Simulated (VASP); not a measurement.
# TeO2 (P4_32_12) in VASP: single point with r2SCAN

Aim: the single point of TeO2 with r2SCAN.

All numbers are computed with VASP 6.6.1; they aren't measurements. Logs are shortened: lines on timing, memory, paths and dates and some standing lists are left out, and cuts for length are marked.

## 1. The cell of the first run

Symmetry: P4_32_12, No. 96, tetragonal system. Conventional cell: a = 4.845 Å, b = 4.845 Å, c = 7.704 Å, α = 90.00°, β = 90.00°, γ = 90.00°. Te (site symmetry 2) has 4 O at 1.88 to 2.13 Å within 2.5 Å. Within 2.5 Å of O (site symmetry 1) lie 2 Te at 1.88 to 2.13 Å.

## 2. Single point, r2SCAN

The input, POSCAR:

```
TeO2
1.0
    4.8448650135      0.0000000000      0.0000000000
    0.0000000000      4.8448650135      0.0000000000
    0.0000000000      0.0000000000      7.7035846785
Te O
4 8
Direct
    0.0299400858      0.0299400858      0.0000000000
    0.4700599142      0.5299400858      0.7500000000
    0.5299400858      0.4700599142      0.2500000000
    0.9700599142      0.9700599142      0.5000000000
    0.2619996849      0.1388734654      0.1840180035
    0.3611265346      0.7619996849      0.9340180035
    0.6388734654      0.2380003151      0.4340180035
    0.7619996849      0.3611265346      0.0659819965
    0.2380003151      0.6388734654      0.5659819965
    0.7380003151      0.8611265346      0.6840180035
    0.1388734654      0.2619996849      0.8159819965
    0.8611265346      0.7380003151      0.3159819965
```

The input, INCAR.step1:

```
ALGO     = Normal         # electronic algorithm
EDIFF    = 1E-4           # SCF threshold, eV
ENCUT    = 520            # plane-wave cutoff, eV
GGA      = PE             # functional
ISMEAR   = -5             # smearing method
LASPH    = True           # aspherical terms in the spheres
LCHARG   = False          # write CHGCAR
LREAL    = False          # projectors in reciprocal space
LWAVE    = True           # write WAVECAR
NBANDS   = 48             # bands
NELM     = 100            # most SCF steps
PREC     = Accurate       # precision mode
SIGMA    = 0.02           # smearing width, eV
```

The input, INCAR.step2:

```
ALGO     = Normal         # electronic algorithm
EDIFF    = 1E-6           # SCF threshold, eV
ENCUT    = 520            # plane-wave cutoff, eV
ISIF     = 2              # what is computed and relaxed
ISMEAR   = 0              # smearing method
ISTART   = 1            
LASPH    = True           # aspherical terms in the spheres
LCHARG   = False          # write CHGCAR
LMIXTAU  = True         
LORBIT   = 10             # projections on sites
LREAL    = False          # projectors in reciprocal space
LWAVE    = False          # write WAVECAR
METAGGA  = R2SCAN         # meta-GGA
NBANDS   = 48             # bands
NELM     = 100            # most SCF steps
PREC     = Accurate       # precision mode
SIGMA    = 0.02           # smearing width, eV
```

The input, KPOINTS:

```
k-points
0
Gamma
  6 6 4
```

Potentials or basis: VASP PAW PBE potentials, release 64 (Te, O).

On the command line:

```
cat potpaw_PBE.64/Te/POTCAR potpaw_PBE.64/O/POTCAR > POTCAR
cp INCAR.step1 INCAR
mpirun -np 1 vasp_std > vasp.out
cp INCAR.step2 INCAR
mpirun -np 1 vasp_std > vasp.out
```

OUTCAR:

```text
EDIFF = 1E-6
   ENCUT = 520
   ISIF = 2
   ISMEAR = 0
   ISTART = 1
   LASPH = True
   LORBIT = 10
   LREAL = False
   METAGGA = R2SCAN
   NELM = 100
   PREC = Accurate

 ion  position               nearest neighbor table
   1  0.030  0.030  0.000-   5 1.88  11 1.88   8 2.13   6 2.13
   2  0.470  0.530  0.750-   6 1.88   9 1.88  10 2.13  11 2.13
   3  0.530  0.470  0.250-   7 1.88   8 1.88   5 2.13  12 2.13
   4  0.970  0.970  0.500-  10 1.88  12 1.88   7 2.13   9 2.13
   5  0.262  0.139  0.184-   1 1.88   3 2.13
   6  0.361  0.762  0.934-   2 1.88   1 2.13
   7  0.639  0.238  0.434-   3 1.88   4 2.13
   8  0.762  0.361  0.066-   3 1.88   1 2.13
   9  0.238  0.639  0.566-   2 1.88   4 2.13
  10  0.738  0.861  0.684-   4 1.88   2 2.13
  11  0.139  0.262  0.816-   1 1.88   2 2.13
  12  0.861  0.738  0.316-   4 1.88   3 2.13

  LATTYP: Found a simple tetragonal cell.
 ALAT       =     4.8448650135
 C/A-ratio  =     1.5900514580

  Lattice vectors:

 A1 = (   4.8448650135,   0.0000000000,   0.0000000000)
 A2 = (   0.0000000000,   4.8448650135,   0.0000000000)
 A3 = (   0.0000000000,   0.0000000000,   7.7035846785)

Analysis of symmetry for initial positions (statically):
=====================================================================
 Subroutine PRICEL returns:
 Original cell was already a primitive cell.

 Routine SETGRP: Setting up the symmetry group for a
 simple tetragonal supercell.

 Subroutine GETGRP returns: Found  8 space group operations
 (whereof  2 operations were pure point group operations)
 out of a pool of 16 trial point group operations.

The static configuration has the point symmetry C_2 .
 The point group associated with its full space group is D_4 .

Analysis of symmetry for dynamics (positions and initial velocities):
=====================================================================
 Subroutine PRICEL returns:
 Original cell was already a primitive cell.

 Routine SETGRP: Setting up the symmetry group for a
 simple tetragonal supercell.

 Subroutine GETGRP returns: Found  8 space group operations
 (whereof  2 operations were pure point group operations)
 out of a pool of 16 trial point group operations.

The dynamic configuration has the point symmetry C_2 .
 The point group associated with its full space group is D_4 .

 Subroutine INISYM returns: Found  8 space group operations
 (whereof  2 operations are pure point group operations),
 and found     1 'primitive' translations

----------------------------------------------------------------------------------------

                                     Primitive cell

  volume of cell :     180.8241

  direct lattice vectors                    reciprocal lattice vectors
     4.844865013  0.000000000  0.000000000     0.206404099  0.000000000  0.000000000
     0.000000000  4.844865013  0.000000000     0.000000000  0.206404099  0.000000000
     0.000000000  0.000000000  7.703584679     0.000000000  0.000000000  0.129809698

  length of vectors
     4.844865013  4.844865013  7.703584679     0.206404099  0.206404099  0.129809698

  position of ions in fractional coordinates (direct lattice)
     0.029940086  0.029940086  0.000000000
     0.470059914  0.529940086  0.750000000
     0.529940086  0.470059914  0.250000000
     0.970059914  0.970059914  0.500000000
     0.261999685  0.138873465  0.184018004
     0.361126535  0.761999685  0.934018004
     0.638873465  0.238000315  0.434018004
     0.761999685  0.361126535  0.065981996
     0.238000315  0.638873465  0.565981996
     0.738000315  0.861126535  0.684018004
     0.138873465  0.261999685  0.815981996
     0.861126535  0.738000315  0.315981996

  ion indices of the primitive-cell ions
   primitive index   ion index
                 1           1
                 2           2
                 3           3
                 4           4
                 5           5
                 6           6
                 7           7
                 8           8
                 9           9
                10          10
                11          11
                12          12

----------------------------------------------------------------------------------------

 KPOINTS: k-points

Automatic generation of k-mesh.
 Grid dimensions read from file:
 generate k-points for:    6    6    4

 Generating k-lattice:

  Cartesian coordinates                     Fractional coordinates (reciprocal lattice)
     0.034400683  0.000000000  0.000000000     0.166666667  0.000000000  0.000000000
     0.000000000  0.034400683  0.000000000     0.000000000  0.166666667  0.000000000
     0.000000000  0.000000000  0.032452424     0.000000000  0.000000000  0.250000000

  Length of vectors
     0.034400683  0.034400683  0.032452424

  Shift w.r.t. Gamma in fractional coordinates (k-lattice)
     0.000000000  0.000000000  0.000000000

 Subroutine IBZKPT returns following result:
 ===========================================

 Found     30 irreducible k-points:

 Following reciprocal coordinates:
            Coordinates               Weight
  0.000000  0.000000  0.000000      1.000000
  0.166667  0.000000  0.000000      4.000000
  0.333333  0.000000  0.000000      4.000000
  0.500000  0.000000  0.000000      2.000000
  0.166667  0.166667  0.000000      4.000000
  0.333333  0.166667  0.000000      8.000000
[... 16 lines left out ...]
  0.333333  0.000000  0.500000      4.000000
  0.500000  0.000000  0.500000      2.000000
 [... further k-points ...]
   k-points           NKPTS =     30   k-points in BZ     NKDIM =     30   number of bands    NBANDS=     48
   number of dos      NEDOS =    301   number of ions     NIONS =     12
   total plane-waves  NPLWV =  77760
   dimension x,y,z NGX =    36 NGY =   36 NGZ =   60
   dimension x,y,z NGXF=    72 NGYF=   72 NGZF=  120
   ions per type =               4   8
   NGX,Y,Z   is equivalent  to a cutoff of  12.35, 12.35, 12.95 a.u.
   NGXF,Y,Z  is equivalent  to a cutoff of  24.71, 24.71, 25.90 a.u.
 SYSTEM =  unknown system
   PREC   = accura    normal or accurate (medium, high low for compatibility)
   ISTART =      1    job   : 0-new  1-cont  2-samecut
   ICHARG =      0    charge: 1-file 2-atom 10-const
   ISPIN  =      1    spin polarized calculation?
   LNONCOLLINEAR =      F non collinear calculations
   LSORBIT =      F    spin-orbit coupling
   LASPH  =      T    aspherical Exc in radial PAW
   ENCUT  =  520.0 eV  38.22 Ry    6.18 a.u.   9.01  9.01 14.32*2*pi/ulx,y,z
   NELM   =    100;   NELMIN=  2; NELMDL=  0     # of ELM steps
   EDIFF  = 0.1E-05   stopping-criterion for ELM
   LREAL  =      F    real-space projection
[... 7 lines left out ...]
   TEBEG  =    0.0;   TEEND  =   0.0 temperature during run
   PSTRESS=    0.0 pullay stress
   NELECT =      72.0000    total number of electrons
   NUPDOWN=      -1.0000    fix difference up-down
   EMIN   =  10.00;   EMAX   =-10.00  energy-range for DOS
   EFERMI =   0.00;   METHOD = LEGACY
   ISMEAR =     0;   SIGMA  =   0.02  broadening in eV -4-tet -1-fermi 0-gaus
   EFERMI_NEDOS =   21; number of points for ismear=-14 and -15
   IALGO  =     38    algorithm
   IMIX   =      4    mixing-type and parameters
     AMIX     =   0.40;   BMIX     =  1.00
     AMIX_MAG =   1.60;   BMIX_MAG =  1.00
  volume/ion in A,a.u.               =      15.07       101.69
  Fermi-wavevector in a.u.,A,eV,Ry     =   1.204389  2.275966 19.735983  1.450554
  Thomas-Fermi vector in A             =   2.340116
   LORBIT       =     10    0 simple, 1 ext, 2 COOP (PROOUT), +10 PAW based schemes
   METAGGA = R2SCAN    functional components
   LHFCALC =     F    Hartree Fock is set to
   AEXX    =    0.0000 exact exchange contribution
   IVDW    =     0    specifies the selected vdW correction
   LEPSILON=     F    determine dielectric tensor
   LRPA    =     F    only Hartree local field effects (RPA)
 non-spin polarized calculation
 Gauss-broadening in eV      SIGMA  =   0.02
  energy-cutoff  :      520.00
  volume of cell :      180.82
 maximum number of plane-waves:      4928
   NGX = 19   NGY = 19   NGZ = 29

 number of electron      71.9999974 magnetization

 Free energy of the ion-electron system (eV)
  ---------------------------------------------------
  ext. energy  EPLUGINS =         0.00000000
  ---------------------------------------------------
  free energy    TOTEN  =      -162.63163345 eV

  energy without entropy =     -162.63163345  energy(sigma->0) =     -162.63163345

 E-fermi :   4.4654     XC(G=0): -10.4668

 val. band max:        4.3071211275   @ k =   0.3333   0.0000   0.0000
 cond. band min:       7.7918667144   @ k =   0.1667   0.1667   0.0000
 fundamental gap:      3.4847455869
 Fermi energy:         4.4654397612

 k-point     1 :       0.0000    0.0000    0.0000
  band No.  band energies     occupation
      1     -16.5811      2.00000
      2     -15.5527      2.00000
      3     -15.5527      2.00000
      4     -14.3013      2.00000
      5     -14.1975      2.00000
      6     -14.1975      2.00000
[... 40 lines left out ...]
     47      12.0765      0.00000
     48      12.7563      0.00000
[... 1171 lines left out ...]
     47      11.8373      0.00000
     48      11.8373      0.00000

 [... further k-points ...]
[... 5 lines left out ...]
  --------------------------------------------------------------------------------------
  -------------------------------------------------------------------------------------
  Total       -0.3533275     -0.3533275     -0.6025819      0.0000000      0.0000000      0.0000000
  in kB       -3.1306301     -3.1306301     -5.3391292      0.0000000      0.0000000      0.0000000
  external PRESSURE =      -3.8667964 kB  Pullay stress =       0.0000000 kB

 VOLUME and BASIS-vectors are now :
 -----------------------------------------------------------------------------
  energy-cutoff  :      520.00
  volume of cell :      180.82
      direct lattice vectors                 reciprocal lattice vectors
     4.844865013  0.000000000  0.000000000     0.206404099  0.000000000  0.000000000
     0.000000000  4.844865013  0.000000000     0.000000000  0.206404099  0.000000000
     0.000000000  0.000000000  7.703584679     0.000000000  0.000000000  0.129809698

 POSITION                                       TOTAL-FORCE (eV/Angst)
 -----------------------------------------------------------------------------------
      0.14506      0.14506      0.00000        -0.015208     -0.015208      0.000000
      2.27738      2.56749      5.77769         0.015208     -0.015208      0.000000
      2.56749      2.27738      1.92590        -0.015208      0.015208      0.000000
      4.69981      4.69981      3.85179         0.015208      0.015208      0.000000
      1.26935      0.67282      1.41760         0.004181      0.015700     -0.019586
      1.74961      3.69179      7.19529        -0.015700      0.004181     -0.019586
      3.09526      1.15308      3.34349         0.015700     -0.004181     -0.019586
      3.69179      1.74961      0.50830         0.004181     -0.015700      0.019586
      1.15308      3.09526      4.36009        -0.004181      0.015700      0.019586
      3.57551      4.17204      5.26939        -0.004181     -0.015700     -0.019586
      0.67282      1.26935      6.28599         0.015700      0.004181      0.019586
      4.17204      3.57551      2.43419        -0.015700     -0.004181      0.019586
 -----------------------------------------------------------------------------------
    total drift:                               -0.000000      0.000000      0.000000

  FREE ENERGIE OF THE ION-ELECTRON SYSTEM (eV)
  ---------------------------------------------------
  free  energy   TOTEN  =      -162.6316334469 eV

  energy  without entropy=     -162.6316334469  energy(sigma->0) =     -162.63163345

 total charge

# of ion       s       p       d       tot
------------------------------------------
    1        1.448   1.449   0.256   3.153
    2        1.448   1.449   0.256   3.153
    3        1.448   1.449   0.256   3.153
    4        1.448   1.449   0.256   3.153
    5        1.584   3.486   0.000   5.070
    6        1.584   3.486   0.000   5.070
    7        1.584   3.486   0.000   5.070
    8        1.584   3.486   0.000   5.070
    9        1.584   3.486   0.000   5.070
   10        1.584   3.486   0.000   5.070
   11        1.584   3.486   0.000   5.070
   12        1.584   3.486   0.000   5.070
--------------------------------------------------
tot         18.462  33.687   1.024  53.173
```

It took 13 min on 1 thread of Intel Xeon Platinum 8259CL at 2.50GHz (Skylake/Cascade Lake), shared host; peak memory 0.41 GiB.

What came out:

* Free energy: -162.6316 eV
* Pressure: -0.4 GPa
* Largest force: 0.025 eV/Å
* Band gap on the k mesh: 3.48 eV (least direct gap 3.53 eV)
* Valence electrons inside the program's atomic spheres: Te 3.15; O 5.07

Forces on the atoms (eV/Å):
```
Te  -0.015 -0.015  0.000
Te   0.015 -0.015  0.000
Te  -0.015  0.015  0.000
Te   0.015  0.015  0.000
O    0.004  0.016 -0.020
O   -0.016  0.004 -0.020
O    0.016 -0.004 -0.020
O    0.004 -0.016  0.020
O   -0.004  0.016  0.020
O   -0.004 -0.016 -0.020
O    0.016  0.004  0.020
O   -0.016 -0.004  0.020
```

Levels at points of the mesh, in eV from the valence-band top:
```csv
k point,band 33,band 34,band 35,band 36,band 37,band 38,band 39,band 40
"(0.00, 0.00, 0.00)",-1.00,-1.00,-0.91,-0.23,3.61,4.78,4.86,4.86
"(0.50, 0.00, 0.00)",-0.87,-0.87,-0.14,-0.14,3.80,3.80,4.84,4.84
"(0.50, 0.50, 0.00)",-1.16,-1.16,-0.40,-0.40,4.00,4.00,4.94,4.94
"(0.00, 0.00, 0.50)",-0.82,-0.82,-0.42,-0.42,4.30,4.30,5.06,5.06
"(0.50, 0.00, 0.50)",-0.63,-0.63,-0.43,-0.43,4.16,4.16,4.16,4.16
"(0.50, 0.50, 0.50)",-0.78,-0.78,-0.78,-0.78,4.53,4.53,4.53,4.53
```

Caveat: the PAW data sets were made with another functional, which shifts forces and pressure a little; spin-orbit coupling is left out, which moves the levels of the heavy elements. A k mesh can miss the band edges.
